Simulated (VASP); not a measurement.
# YHg (Pm-3m) in VASP: electric field gradients with r2SCAN

Aim: the electric field gradients of YHg with r2SCAN.

Program: VASP 6.6.1. These are calculated values, not measurements. Logs are shortened: lines on timing, memory, paths and dates and some standing lists are left out, and cuts for length are marked.

**1. The cell of the first run**

It takes space group Pm-3m (No. 221, cubic). Conventional cell: a = 3.367 Å, b = 3.367 Å, c = 3.367 Å, α = 90.00°, β = 90.00°, γ = 90.00°. Within 3.8 Å of Y (site symmetry m-3m) lie 8 Hg at 2.92 Å and 6 Y at 3.37 Å. Hg (site symmetry m-3m) has 8 Y at 2.92 Å and 6 Hg at 3.37 Å within 3.8 Å.

**2. Electric field gradients, r2SCAN (19.09 Å³/atom)**

The input, POSCAR:

```
YHg
1.0
    3.3673382155      0.0000000000      0.0000000000
    0.0000000000      3.3673382155      0.0000000000
    0.0000000000      0.0000000000      3.3673382155
Y Hg
1 1
Direct
    0.5000000000      0.5000000000      0.5000000000
    0.0000000000      0.0000000000      0.0000000000
```

The input, INCAR.step1:

```
SYSTEM = YHg
PREC = Accurate
ENCUT = 440
ISMEAR = -1
SIGMA = 0.05
LREAL = .False.
LASPH = .True.
NELM = 120
NBANDS = 18
GGA = PE
ALGO = Normal
EDIFF = 1E-5
LWAVE = .True.
LCHARG = .False.
GGA_COMPAT = .False.
```

The input, INCAR.step2:

```
SYSTEM = YHg
PREC = Accurate
ENCUT = 440
EDIFF = 1E-8
ISMEAR = -1
SIGMA = 0.05
LREAL = .False.
LASPH = .True.
NELM = 120
ALGO = Normal
ISIF = 2
LWAVE = .False.
LCHARG = .False.
METAGGA = R2SCAN
LMIXTAU = .True.
LEFG = .True.
NBANDS = 18
ISTART = 1
GGA_COMPAT = .False.
```

The input, KPOINTS:

```
Automatic mesh
0
Gamma
  10 10 10
  0 0 0
```

Potentials or basis: VASP PAW PBE potentials, release 64 (Y_sv, Hg).

Command:

```console
$ cat potpaw_PBE.64/Y_sv/POTCAR potpaw_PBE.64/Hg/POTCAR > POTCAR
$ cp INCAR.step1 INCAR
$ mpirun -np 1 vasp_std > vasp.out
$ cp INCAR.step2 INCAR
$ mpirun -np 1 vasp_std > vasp.out
```

OUTCAR:

```text
SYSTEM = YHg
   PREC = Accurate
   ENCUT = 440
   EDIFF = 1E-8
   ISMEAR = -1
   LREAL = .False.
   LASPH = .True.
   NELM = 120
   ISIF = 2
   METAGGA = R2SCAN
   ISTART = 1

 ion  position               nearest neighbor table
   1  0.500  0.500  0.500-   2 2.92   2 2.92   2 2.92   2 2.92   2 2.92   2 2.92   2 2.92   2 2.92

   2  0.000  0.000  0.000-   1 2.92   1 2.92   1 2.92   1 2.92   1 2.92   1 2.92   1 2.92   1 2.92

  LATTYP: Found a simple cubic cell.
 ALAT       =     3.3673382155

  Lattice vectors:

 A1 = (   3.3673382155,   0.0000000000,   0.0000000000)
 A2 = (   0.0000000000,   3.3673382155,   0.0000000000)
 A3 = (   0.0000000000,   0.0000000000,   3.3673382155)

Analysis of symmetry for initial positions (statically):
=====================================================================
 Subroutine PRICEL returns:
 Original cell was already a primitive cell.

 Routine SETGRP: Setting up the symmetry group for a
 simple cubic supercell.

 Subroutine GETGRP returns: Found 48 space group operations
 (whereof 48 operations were pure point group operations)
 out of a pool of 48 trial point group operations.

The static configuration has the point symmetry O_h .

Analysis of symmetry for dynamics (positions and initial velocities):
=====================================================================
 Subroutine PRICEL returns:
 Original cell was already a primitive cell.

 Routine SETGRP: Setting up the symmetry group for a
 simple cubic supercell.

 Subroutine GETGRP returns: Found 48 space group operations
 (whereof 48 operations were pure point group operations)
 out of a pool of 48 trial point group operations.

The dynamic configuration has the point symmetry O_h .

 Subroutine INISYM returns: Found 48 space group operations
 (whereof 48 operations are pure point group operations),
 and found     1 'primitive' translations

----------------------------------------------------------------------------------------

                                     Primitive cell

  volume of cell :      38.1821

  direct lattice vectors                    reciprocal lattice vectors
     3.367338215  0.000000000  0.000000000     0.296970466  0.000000000  0.000000000
     0.000000000  3.367338215  0.000000000     0.000000000  0.296970466  0.000000000
     0.000000000  0.000000000  3.367338215     0.000000000  0.000000000  0.296970466

  length of vectors
     3.367338215  3.367338215  3.367338215     0.296970466  0.296970466  0.296970466

  position of ions in fractional coordinates (direct lattice)
     0.500000000  0.500000000  0.500000000
     0.000000000  0.000000000  0.000000000

  ion indices of the primitive-cell ions
   primitive index   ion index
                 1           1
                 2           2

----------------------------------------------------------------------------------------

 KPOINTS: Automatic mesh

Automatic generation of k-mesh.
 Grid dimensions read from file:
 generate k-points for:   10   10   10

 Generating k-lattice:

  Cartesian coordinates                     Fractional coordinates (reciprocal lattice)
     0.029697047  0.000000000  0.000000000     0.100000000  0.000000000  0.000000000
     0.000000000  0.029697047  0.000000000     0.000000000  0.100000000  0.000000000
     0.000000000  0.000000000  0.029697047     0.000000000  0.000000000  0.100000000

  Length of vectors
     0.029697047  0.029697047  0.029697047

  Shift w.r.t. Gamma in fractional coordinates (k-lattice)
     0.000000000  0.000000000  0.000000000

 Subroutine IBZKPT returns following result:
 ===========================================

 Found     56 irreducible k-points:

 Following reciprocal coordinates:
            Coordinates               Weight
  0.000000  0.000000  0.000000      1.000000
  0.100000  0.000000  0.000000      6.000000
  0.200000  0.000000  0.000000      6.000000
  0.300000  0.000000  0.000000      6.000000
  0.400000  0.000000  0.000000      6.000000
  0.500000  0.000000  0.000000      3.000000
[... 16 lines left out ...]
  0.200000  0.100000  0.100000     24.000000
  0.300000  0.100000  0.100000     24.000000
 [... further k-points ...]
   k-points           NKPTS =     56   k-points in BZ     NKDIM =     56   number of bands    NBANDS=     18
   number of dos      NEDOS =    301   number of ions     NIONS =      2
   total plane-waves  NPLWV =  13824
   dimension x,y,z NGX =    24 NGY =   24 NGZ =   24
   dimension x,y,z NGXF=    48 NGYF=   48 NGZF=   48
   ions per type =               1   1
   NGX,Y,Z   is equivalent  to a cutoff of  11.85, 11.85, 11.85 a.u.
   NGXF,Y,Z  is equivalent  to a cutoff of  23.70, 23.70, 23.70 a.u.
 SYSTEM =  YHg
   PREC   = accura    normal or accurate (medium, high low for compatibility)
   ISTART =      1    job   : 0-new  1-cont  2-samecut
   ICHARG =      0    charge: 1-file 2-atom 10-const
   ISPIN  =      1    spin polarized calculation?
   LNONCOLLINEAR =      F non collinear calculations
   LSORBIT =      F    spin-orbit coupling
   LASPH  =      T    aspherical Exc in radial PAW
   ENCUT  =  440.0 eV  32.34 Ry    5.69 a.u.   5.76  5.76  5.76*2*pi/ulx,y,z
   NELM   =    120;   NELMIN=  2; NELMDL=  0     # of ELM steps
   EDIFF  = 0.1E-07   stopping-criterion for ELM
   LREAL  =      F    real-space projection
   EDIFFG = 0.1E-06   stopping-criterion for IOM
   NSW    =      0    number of steps for IOM
   IBRION =     -1    ionic relax: 0-MD 1-quasi-New 2-CG
   NFREE  =      0    steps in history (QN), initial steepest desc. (CG)
   ISIF   =      2    stress and relaxation
   ISYM   =      2    0-nonsym 1-usesym 2-fastsym
   POTIM  = 0.5000    time-step for ionic-motion
   TEBEG  =    0.0;   TEEND  =   0.0 temperature during run
   PSTRESS=    0.0 pullay stress
   NELECT =      23.0000    total number of electrons
   NUPDOWN=      -1.0000    fix difference up-down
   EMIN   =  10.00;   EMAX   =-10.00  energy-range for DOS
   EFERMI =   0.00;   METHOD = LEGACY
   ISMEAR =    -1;   SIGMA  =   0.05  broadening in eV -4-tet -1-fermi 0-gaus
   EFERMI_NEDOS =   21; number of points for ismear=-14 and -15
   IALGO  =     38    algorithm
   IMIX   =      4    mixing-type and parameters
     AMIX     =   0.40;   BMIX     =  1.00
     AMIX_MAG =   1.60;   BMIX_MAG =  1.00
  volume/ion in A,a.u.               =      19.09       128.83
  Fermi-wavevector in a.u.,A,eV,Ry     =   1.382603  2.612740 26.008760  1.911590
  Thomas-Fermi vector in A             =   2.507279
   LORBIT       =      0    0 simple, 1 ext, 2 COOP (PROOUT), +10 PAW based schemes
   METAGGA = R2SCAN    functional components
   LHFCALC =     F    Hartree Fock is set to
   AEXX    =    0.0000 exact exchange contribution
   IVDW    =     0    specifies the selected vdW correction
   LEPSILON=     F    determine dielectric tensor
   LRPA    =     F    only Hartree local field effects (RPA)
 non-spin polarized calculation
  energy-cutoff  :      440.00
  volume of cell :       38.18
 maximum number of plane-waves:       840
 NGX is ok and might be reduce to    24
   NGX = 11   NGY = 11   NGZ = 11

 number of electron      23.0000006 magnetization

 Free energy of the ion-electron system (eV)
  ---------------------------------------------------
  ext. energy  EPLUGINS =         0.00000000
  ---------------------------------------------------
  free energy    TOTEN  =       -69.63715798 eV

  energy without entropy =      -69.62105022  energy(sigma->0) =      -69.62910410

 E-fermi :   6.2130     XC(G=0): -12.8467

 val. band max:        6.1916726303   @ k =   0.3000   0.3000   0.0000
 cond. band min:       6.2268043062   @ k =   0.2000   0.1000   0.1000
 fundamental gap:      0.0351316759
 Fermi energy:         6.2129686942

 k-point     1 :       0.0000    0.0000    0.0000
  band No.  band energies     occupation
      1     -37.9376      2.00000
      2     -17.1477      2.00000
      3     -17.1477      2.00000
      4     -17.1477      2.00000
      5      -3.7143      2.00000
      6      -3.4508      2.00000
[... 10 lines left out ...]
     17      11.9559      0.00000
     18      11.9559      0.00000
[... 463 lines left out ...]
 k-point    24 :       0.3000    0.1000    0.1000
  band No.  band energies     occupation
      1     -37.8886      2.00000
      2     -17.6025      2.00000
      3     -17.1821      2.00000
      4     -17.1791      2.00000
      5      -3.1276      2.00000
      6      -2.8168      2.00000
[... 10 lines left out ...]
     17      15.4241      0.00000
     18      16.5165      0.00000

 [... further k-points ...]

------------------------ aborting loop because EDIFF is reached ----------------------------------------

  FORCE on cell =-STRESS in cart. coord.  units (eV):
  Direction    XX          YY          ZZ          XY          YZ          ZX
  --------------------------------------------------------------------------------------
  -------------------------------------------------------------------------------------
  Total        9.4281471      9.4281471      9.4281471      0.0000000     -0.0000000      0.0000000
  in kB      395.6186108    395.6186108    395.6186108      0.0000000     -0.0000000      0.0000000
  external PRESSURE =     395.6186108 kB  Pullay stress =       0.0000000 kB

 VOLUME and BASIS-vectors are now :
 -----------------------------------------------------------------------------
  energy-cutoff  :      440.00
  volume of cell :       38.18
      direct lattice vectors                 reciprocal lattice vectors
     3.367338215  0.000000000  0.000000000     0.296970466  0.000000000  0.000000000
     0.000000000  3.367338215  0.000000000     0.000000000  0.296970466  0.000000000
     0.000000000  0.000000000  3.367338215     0.000000000  0.000000000  0.296970466

 POSITION                                       TOTAL-FORCE (eV/Angst)
 -----------------------------------------------------------------------------------
      1.68367      1.68367      1.68367         0.000000      0.000000      0.000000
      0.00000      0.00000      0.00000         0.000000      0.000000      0.000000
 -----------------------------------------------------------------------------------
    total drift:                                0.000000      0.000000     -0.000000

  FREE ENERGIE OF THE ION-ELECTRON SYSTEM (eV)
  ---------------------------------------------------
  free  energy   TOTEN  =       -69.6371579826 eV

  energy  without entropy=      -69.6210502175  energy(sigma->0) =      -69.62910410

 Electric field gradients (V/A^2)
---------------------------------------------------------------------
 ion       V_xx      V_yy      V_zz      V_xy      V_xz      V_yz
---------------------------------------------------------------------
   1      -0.000     0.000    -0.000     0.000    -0.000    -0.000
   2       0.000     0.000    -0.000     0.000    -0.000     0.000
---------------------------------------------------------------------

 Electric field gradients after diagonalization (V/A^2)
 (convention: |V_zz| > |V_xx| > |V_yy|)
----------------------------------------------------------------------
 ion       V_xx      V_yy      V_zz     asymmetry (V_yy - V_xx)/ V_zz
----------------------------------------------------------------------
   1       0.000    -0.000    -0.000       0.346
   2       0.000     0.000    -0.000       0.141
----------------------------------------------------------------------

           NMR quadrupolar parameters

 Cq : quadrupolar parameter    Cq=e*Q*V_zz/h
 eta: asymmetry parameters     (V_yy - V_xx)/ V_zz
 Q  : nuclear electric quadrupole moment in mb (millibarn)
----------------------------------------------------------------------
 ion       Cq(MHz)       eta       Q (mb)
----------------------------------------------------------------------
   1      -0.000       0.346       1.000
   2      -0.000       0.141       1.000
----------------------------------------------------------------------
```

It took 2.4 min on 1 thread of Intel Xeon 8481C, shared host; peak memory 0.18 GiB.

Results:

| Property | Result |
| --- | --- |
| Free energy | -69.6372 eV |
| Pressure | 39.6 GPa |
| Band gap on the k mesh | zero (an odd number of electrons rules out a gap without spin polarisation) |
| Largest electric field gradient by atom | under 0.05 V/Å² on every atom |

Caveat: the cell stands under pressure; the PAW data sets were made with another functional, which shifts forces and pressure a little; spin-orbit coupling is left out, which moves the levels of the heavy elements.

The gap in the log of VASP goes by the Fermi energy; the results here count the filled bands.